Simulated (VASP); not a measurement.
# Ta2O5 (I4/mmm) in VASP: a series of runs

Runs on Ta2O5. Level: PBEsol. Tasks: single point.

Program: VASP 6.6.1. These are calculated values, not measurements. Logs are shortened: lines on timing, memory, paths and dates and some standing lists are left out, and cuts for length are marked.

**1. The cell of the first run**

Symmetry: I4/mmm, No. 139, tetragonal system. Conventional cell: a = 5.241 Å, b = 5.241 Å, c = 9.583 Å, α = 90.00°, β = 90.00°, γ = 90.00°. Within 2.5 Å of Ta (site symmetry 4mm) lie 5 O at 1.88 to 1.92 Å. Within 2.5 Å of O (site symmetry 4/mmm) lie 2 Ta at 1.88 Å. Within 2.5 Å of O (site symmetry 2/m) lie 2 Ta at 1.92 Å.

**2. Single point, PBEsol**

Input file INCAR:

```
  PREC = Accurate
  ENCUT = 520
  EDIFF = 1E-7
  ISMEAR = 0
  SIGMA = 0.05
  LREAL = F
  LASPH = T
  NELM = 100
  ALGO = Normal
  ISIF = 2
  LWAVE = F
  LCHARG = T
  GGA = PS
  LELF = T
  LVHAR = T
  NBANDS = 35
```

Input file KPOINTS:

```
regular mesh
0
Gamma
  6 6 6
```

Input file POSCAR:

```
Ta2O5
1.0
   -2.6203668213      2.6203668213      4.7914432318
    2.6203668213     -2.6203668213      4.7914432318
    2.6203668213      2.6203668213     -4.7914432318
Ta O
2 5
Direct
    0.1966381826      0.1966381826      0.0000000000
    0.8033618174      0.8033618174      0.0000000000
    0.0000000000      0.0000000000      0.0000000000
    0.5000000000      0.0000000000      0.0000000000
    0.0000000000      0.5000000000      0.0000000000
    0.0000000000      0.0000000000      0.5000000000
    0.5000000000      0.5000000000      0.5000000000
```

Potentials or basis: VASP PAW PBE potentials, release 64 (Ta_pv, O).

Run with:

```
$ cat potpaw_PBE.64/Ta_pv/POTCAR potpaw_PBE.64/O/POTCAR > POTCAR
$ mpirun -np 1 vasp_std > vasp.out
```

OUTCAR:

```text
PREC = Accurate
   ENCUT = 520
   EDIFF = 1E-7
   ISMEAR = 0
   LREAL = F
   LASPH = T
   NELM = 100
   ISIF = 2
   GGA = PS

 ion  position               nearest neighbor table
   1  0.197  0.197  0.000-   3 1.88   4 1.92   5 1.92   7 1.92   6 1.92
   2  0.803  0.803  0.000-   3 1.88   4 1.92   5 1.92   6 1.92   7 1.92
   3  0.000  0.000  0.000-   1 1.88   2 1.88
   4  0.500  0.000  0.000-   1 1.92   2 1.92
   5  0.000  0.500  0.000-   1 1.92   2 1.92
   6  0.000  0.000  0.500-   1 1.92   2 1.92
   7  0.500  0.500  0.500-   2 1.92   1 1.92

  LATTYP: Found a body centered tetragonal cell.
 ALAT       =     5.2407336426
 C/A-ratio  =     1.8285391163

  Lattice vectors:

 A1 = (  -2.6203668213,   2.6203668213,   4.7914432318)
 A2 = (   2.6203668213,  -2.6203668213,   4.7914432318)
 A3 = (   2.6203668213,   2.6203668213,  -4.7914432318)

Analysis of symmetry for initial positions (statically):
=====================================================================
 Subroutine PRICEL returns:
 Original cell was already a primitive cell.

 Routine SETGRP: Setting up the symmetry group for a
 body centered tetragonal supercell.

 Subroutine GETGRP returns: Found 16 space group operations
 (whereof 16 operations were pure point group operations)
 out of a pool of 16 trial point group operations.

The static configuration has the point symmetry D_4h.

Analysis of symmetry for dynamics (positions and initial velocities):
=====================================================================
 Subroutine PRICEL returns:
 Original cell was already a primitive cell.

 Routine SETGRP: Setting up the symmetry group for a
 body centered tetragonal supercell.

 Subroutine GETGRP returns: Found 16 space group operations
 (whereof 16 operations were pure point group operations)
 out of a pool of 16 trial point group operations.

The dynamic configuration has the point symmetry D_4h.

 Subroutine INISYM returns: Found 16 space group operations
 (whereof 16 operations are pure point group operations),
 and found     1 'primitive' translations

----------------------------------------------------------------------------------------

                                     Primitive cell

  volume of cell :     131.5984

  direct lattice vectors                    reciprocal lattice vectors
    -2.620366821  2.620366821  4.791443232     0.000000000  0.190812979  0.104352692
     2.620366821 -2.620366821  4.791443232     0.190812979  0.000000000  0.104352692
     2.620366821  2.620366821 -4.791443232     0.190812979  0.190812979  0.000000000

  length of vectors
     6.057274371  6.057274371  6.057274371     0.217483511  0.217483511  0.269850303

  position of ions in fractional coordinates (direct lattice)
     0.196638183  0.196638183  0.000000000
     0.803361817  0.803361817  0.000000000
     0.000000000  0.000000000  0.000000000
     0.500000000  0.000000000  0.000000000
     0.000000000  0.500000000  0.000000000
     0.000000000  0.000000000  0.500000000
     0.500000000  0.500000000  0.500000000

  ion indices of the primitive-cell ions
   primitive index   ion index
                 1           1
                 2           2
                 3           3
                 4           4
                 5           5
                 6           6
                 7           7

----------------------------------------------------------------------------------------

 KPOINTS: regular mesh

Automatic generation of k-mesh.
 Grid dimensions read from file:
 generate k-points for:    6    6    6

 Generating k-lattice:

  Cartesian coordinates                     Fractional coordinates (reciprocal lattice)
     0.000000000  0.031802163  0.017392115     0.166666667  0.000000000  0.000000000
     0.031802163  0.000000000  0.017392115     0.000000000  0.166666667  0.000000000
     0.031802163  0.031802163  0.000000000     0.000000000  0.000000000  0.166666667

  Length of vectors
     0.036247252  0.036247252  0.044975051

  Shift w.r.t. Gamma in fractional coordinates (k-lattice)
     0.000000000  0.000000000  0.000000000

 Subroutine IBZKPT returns following result:
 ===========================================

 Found     30 irreducible k-points:

 Following reciprocal coordinates:
            Coordinates               Weight
  0.000000  0.000000  0.000000      1.000000
  0.166667  0.000000 -0.000000      8.000000
  0.333333  0.000000 -0.000000      8.000000
  0.500000 -0.000000  0.000000      4.000000
  0.166667  0.166667  0.000000      8.000000
  0.333333  0.166667  0.000000     16.000000
[... 16 lines left out ...]
 -0.333333 -0.333333  0.166667      8.000000
 -0.166667 -0.333333  0.166667      8.000000
 [... further k-points ...]
   k-points           NKPTS =     30   k-points in BZ     NKDIM =     30   number of bands    NBANDS=     35
   number of dos      NEDOS =    301   number of ions     NIONS =      7
   total plane-waves  NPLWV = 110592
   dimension x,y,z NGX =    48 NGY =   48 NGZ =   48
   dimension x,y,z NGXF=    96 NGYF=   96 NGZF=   96
   ions per type =               2   5
   NGX,Y,Z   is equivalent  to a cutoff of  13.17, 13.17, 13.17 a.u.
   NGXF,Y,Z  is equivalent  to a cutoff of  26.35, 26.35, 26.35 a.u.
 SYSTEM =  unknown system
   PREC   = accura    normal or accurate (medium, high low for compatibility)
   ISTART =      0    job   : 0-new  1-cont  2-samecut
   ICHARG =      2    charge: 1-file 2-atom 10-const
   ISPIN  =      1    spin polarized calculation?
   LNONCOLLINEAR =      F non collinear calculations
   LSORBIT =      F    spin-orbit coupling
   LASPH  =      T    aspherical Exc in radial PAW
   ENCUT  =  520.0 eV  38.22 Ry    6.18 a.u.  11.26 11.26 11.26*2*pi/ulx,y,z
   NELM   =    100;   NELMIN=  2; NELMDL= -5     # of ELM steps
   EDIFF  = 0.1E-06   stopping-criterion for ELM
   LREAL  =      F    real-space projection
   EDIFFG = 0.1E-05   stopping-criterion for IOM
   NSW    =      0    number of steps for IOM
   IBRION =     -1    ionic relax: 0-MD 1-quasi-New 2-CG
   NFREE  =      0    steps in history (QN), initial steepest desc. (CG)
   ISIF   =      2    stress and relaxation
   ISYM   =      2    0-nonsym 1-usesym 2-fastsym
   POTIM  = 0.5000    time-step for ionic-motion
   TEBEG  =    0.0;   TEEND  =   0.0 temperature during run
   PSTRESS=    0.0 pullay stress
   NELECT =      52.0000    total number of electrons
   NUPDOWN=      -1.0000    fix difference up-down
   EMIN   =  10.00;   EMAX   =-10.00  energy-range for DOS
   EFERMI =   0.00;   METHOD = LEGACY
   ISMEAR =     0;   SIGMA  =   0.05  broadening in eV -4-tet -1-fermi 0-gaus
   EFERMI_NEDOS =   21; number of points for ismear=-14 and -15
   IALGO  =     38    algorithm
   IMIX   =      4    mixing-type and parameters
     AMIX     =   0.40;   BMIX     =  1.00
     AMIX_MAG =   1.60;   BMIX_MAG =  1.00
  volume/ion in A,a.u.               =      18.80       126.87
  Fermi-wavevector in a.u.,A,eV,Ry     =   1.201321  2.270168 19.635552  1.443172
  Thomas-Fermi vector in A             =   2.337133
   LORBIT       =      0    0 simple, 1 ext, 2 COOP (PROOUT), +10 PAW based schemes
   GGA     = PS    functional components
   LHFCALC =     F    Hartree Fock is set to
   AEXX    =    0.0000 exact exchange contribution
   IVDW    =     0    specifies the selected vdW correction
   LEPSILON=     F    determine dielectric tensor
   LRPA    =     F    only Hartree local field effects (RPA)
 non-spin polarized calculation
 Gauss-broadening in eV      SIGMA  =   0.05
  energy-cutoff  :      520.00
  volume of cell :      131.60
 maximum number of plane-waves:      3572
 NGX is ok and might be reduce to    48
   NGX = 23   NGY = 23   NGZ = 23

 number of electron      52.0000005 magnetization

 Free energy of the ion-electron system (eV)
  ---------------------------------------------------
  ext. energy  EPLUGINS =         0.00000000
  ---------------------------------------------------
  free energy    TOTEN  =       -70.08002205 eV

  energy without entropy =      -70.08002205  energy(sigma->0) =      -70.08002205

 E-fermi :   0.1977     XC(G=0):  -8.1903

 val. band max:       -0.1400492096   @ k =   0.0000   0.0000   0.0000
 cond. band min:       1.4515163069   @ k =   0.0000   0.0000   0.0000
 fundamental gap:      1.5915655165
 Fermi energy:         0.1977028261

 k-point     1 :       0.0000    0.0000    0.0000
  band No.  band energies     occupation
      1     -35.3979      2.00000
      2     -35.2881      2.00000
      3     -35.1494      2.00000
      4     -35.1494      2.00000
      5     -35.0329      2.00000
      6     -35.0329      2.00000
[... 27 lines left out ...]
     34       6.4831      0.00000
     35       6.4831      0.00000

 k-point     2 :       0.1667    0.0000   -0.0000
  band No.  band energies     occupation
      1     -35.3973      2.00000
      2     -35.2902      2.00000
      3     -35.1417      2.00000
      4     -35.1409      2.00000
      5     -35.0408      2.00000
      6     -35.0405      2.00000
[... 27 lines left out ...]
     34       6.1989      0.00000
     35       6.7832      0.00000

 k-point     3 :       0.3333    0.0000   -0.0000
  band No.  band energies     occupation
      1     -35.3960      2.00000
      2     -35.2942      2.00000
      3     -35.1206      2.00000
      4     -35.1187      2.00000
      5     -35.0622      2.00000
      6     -35.0614      2.00000
[... 27 lines left out ...]
     34       5.5242      0.00000
     35       6.2380      0.00000
[... 723 lines left out ...]
 k-point    23 :      -0.3333   -0.3333    0.1667
  band No.  band energies     occupation
      1     -35.3926      2.00000
      2     -35.2957      2.00000
      3     -35.1540      2.00000
      4     -35.1203      2.00000
      5     -35.0611      2.00000
      6     -35.0285      2.00000
[... 27 lines left out ...]
     34       5.5497      0.00000
     35       5.9937      0.00000

 k-point    24 :      -0.1667   -0.3333    0.1667
  band No.  band energies     occupation
      1     -35.3941      2.00000
      2     -35.2935      2.00000
      3     -35.1434      2.00000
      4     -35.1428      2.00000
      5     -35.0390      2.00000
      6     -35.0387      2.00000
[... 27 lines left out ...]
     34       5.6948      0.00000
     35       6.1982      0.00000

 [... further k-points ...]

------------------------ aborting loop because EDIFF is reached ----------------------------------------

  FORCE on cell =-STRESS in cart. coord.  units (eV):
  Direction    XX          YY          ZZ          XY          YZ          ZX
  --------------------------------------------------------------------------------------
  -------------------------------------------------------------------------------------
  Total        0.7272040      0.7272040      0.4786532      0.0000000      0.0000000      0.0000000
  in kB        8.8535275      8.8535275      5.8274832      0.0000000      0.0000000      0.0000000
  external PRESSURE =       7.8448461 kB  Pullay stress =       0.0000000 kB

 VOLUME and BASIS-vectors are now :
 -----------------------------------------------------------------------------
  energy-cutoff  :      520.00
  volume of cell :      131.60
      direct lattice vectors                 reciprocal lattice vectors
    -2.620366821  2.620366821  4.791443232     0.000000000  0.190812979  0.104352692
     2.620366821 -2.620366821  4.791443232     0.190812979  0.000000000  0.104352692
     2.620366821  2.620366821 -4.791443232     0.190812979  0.190812979  0.000000000

 POSITION                                       TOTAL-FORCE (eV/Angst)
 -----------------------------------------------------------------------------------
      0.00000      0.00000      1.88436        -0.000000     -0.000000      0.015034
      0.00000      0.00000      7.69853        -0.000000     -0.000000     -0.015034
      0.00000      0.00000      0.00000         0.000000      0.000000      0.000000
     -1.31018      1.31018      2.39572         0.000000      0.000000      0.000000
      1.31018     -1.31018      2.39572         0.000000      0.000000      0.000000
      1.31018      1.31018     -2.39572         0.000000      0.000000      0.000000
      1.31018      1.31018      2.39572         0.000000      0.000000      0.000000
 -----------------------------------------------------------------------------------
    total drift:                                0.000000      0.000000     -0.000000

  FREE ENERGIE OF THE ION-ELECTRON SYSTEM (eV)
  ---------------------------------------------------
  free  energy   TOTEN  =       -70.0800220524 eV

  energy  without entropy=      -70.0800220524  energy(sigma->0) =      -70.08002205
```

Wall time 95 s (1 thread of Intel Xeon 6975P-C (Granite Rapids), shared host); peak memory 0.37 GiB.

What came out:

- Free energy: -70.0800 eV
- Pressure: 0.8 GPa
- Largest force: 0.015 eV/Å
- Band gap on the k mesh: 1.59 eV

Forces in eV/Å, atoms in the order of the input:
```
Ta   0.000  0.000  0.015
Ta   0.000  0.000 -0.015
O    0.000  0.000  0.000
O    0.000  0.000  0.000
O    0.000  0.000  0.000
O    0.000  0.000  0.000
O    0.000  0.000  0.000
```

Caveat: the PAW data sets were made with another functional, which shifts forces and pressure a little; spin-orbit coupling is left out, which moves the levels of the heavy elements.

**3. Single point, PBEsol**

Input file INCAR:

```
SYSTEM = Ta2O5
PREC = Accurate
ENCUT = 520
EDIFF = 1E-6
ISMEAR = 0
SIGMA = 0.05
LREAL = .False.
LASPH = .True.
NELM = 100
ALGO = Normal
ISIF = 2
LWAVE = .False.
LCHARG = .False.
GGA = PS
NBANDS = 65
```

Input file KPOINTS:

```
regular mesh
0
Gamma
  4 4 4
  0 0 0
```

Input file POSCAR:

```
Ta2O5
1.0
    0.0000000000     -5.2407336425      0.0000000000
   -5.2407336425      0.0000000000      0.0000000000
    0.0000000000      0.0000000000     -9.5828864636
Ta O
4 10
Direct
    0.5000000000      0.5000000000      0.3033618174
    1.0000000000      1.0000000000      0.8033618174
    0.5000000000      0.5000000000      0.6966381826
    1.0000000000      1.0000000000      0.1966381826
    0.5000000000      0.5000000000      0.5000000000
    0.0000000000      1.0000000000      1.0000000000
    0.2500000000      0.7500000000      0.2500000000
    0.7500000000      0.2500000000      0.7500000000
    0.7500000000      0.2500000000      0.2500000000
    0.2500000000      0.7500000000      0.7500000000
    0.2500000000      0.2500000000      0.7500000000
    0.7500000000      0.7500000000      0.2500000000
    0.2500000000      0.2500000000      0.2500000000
    0.7500000000      0.7500000000      0.7500000000
```

Potentials or basis: VASP PAW PBE potentials, release 64 (Ta_pv, O).

Run with:

```
$ cat potpaw_PBE.64/Ta_pv/POTCAR potpaw_PBE.64/O/POTCAR > POTCAR
$ mpirun -np 1 vasp_std > vasp.out
```

It took 3 min on 1 thread of Intel Xeon 6975P-C (Granite Rapids), shared host; peak memory 0.43 GiB.

It converged, with:

| Item | Value |
| --- | --- |
| Free energy | -140.1548 eV |
| Pressure | 0.8 GPa |
| Largest force | 0.016 eV/Å |
| Band gap on the k mesh | 1.59 eV |

Forces in eV/Å, atoms in the order of the input:
```
Ta   0.000  0.000  0.016
Ta   0.000  0.000  0.016
Ta   0.000  0.000 -0.016
Ta   0.000  0.000 -0.016
O    0.000  0.000  0.000
O    0.000  0.000  0.000
O    0.000  0.000  0.000
O    0.000  0.000  0.000
O    0.000  0.000  0.000
O    0.000  0.000  0.000
O    0.000  0.000  0.000
O    0.000  0.000  0.000
O    0.000  0.000  0.000
O    0.000  0.000  0.000
```

Stress tensor (GPa, compression positive):
```
0.89 0.00 0.00
0.00 0.89 0.00
0.00 0.00 0.58
```

Levels at points of the mesh, in eV from the valence-band top:
```csv
k point,band 50,band 51,band 52,band 53,band 54,band 55
"(0.00, 0.00, 0.00)",-1.18,0.00,0.00,1.59,1.71,1.90
"(0.50, 0.00, 0.00)",-0.84,-0.82,-0.82,3.25,3.25,3.55
"(0.50, 0.50, 0.00)",-2.21,-2.07,-2.07,1.95,1.95,3.86
"(0.00, 0.00, 0.50)",-1.23,0.00,0.00,1.65,1.65,2.69
"(0.50, 0.00, 0.50)",-0.84,-0.82,-0.82,3.00,3.00,3.65
"(0.50, 0.50, 0.50)",-2.18,-2.18,-2.18,2.74,2.74,2.74
```

Caveat: the PAW data sets were made with another functional, which shifts forces and pressure a little; spin-orbit coupling is left out, which moves the levels of the heavy elements. A k mesh can miss the band edges.
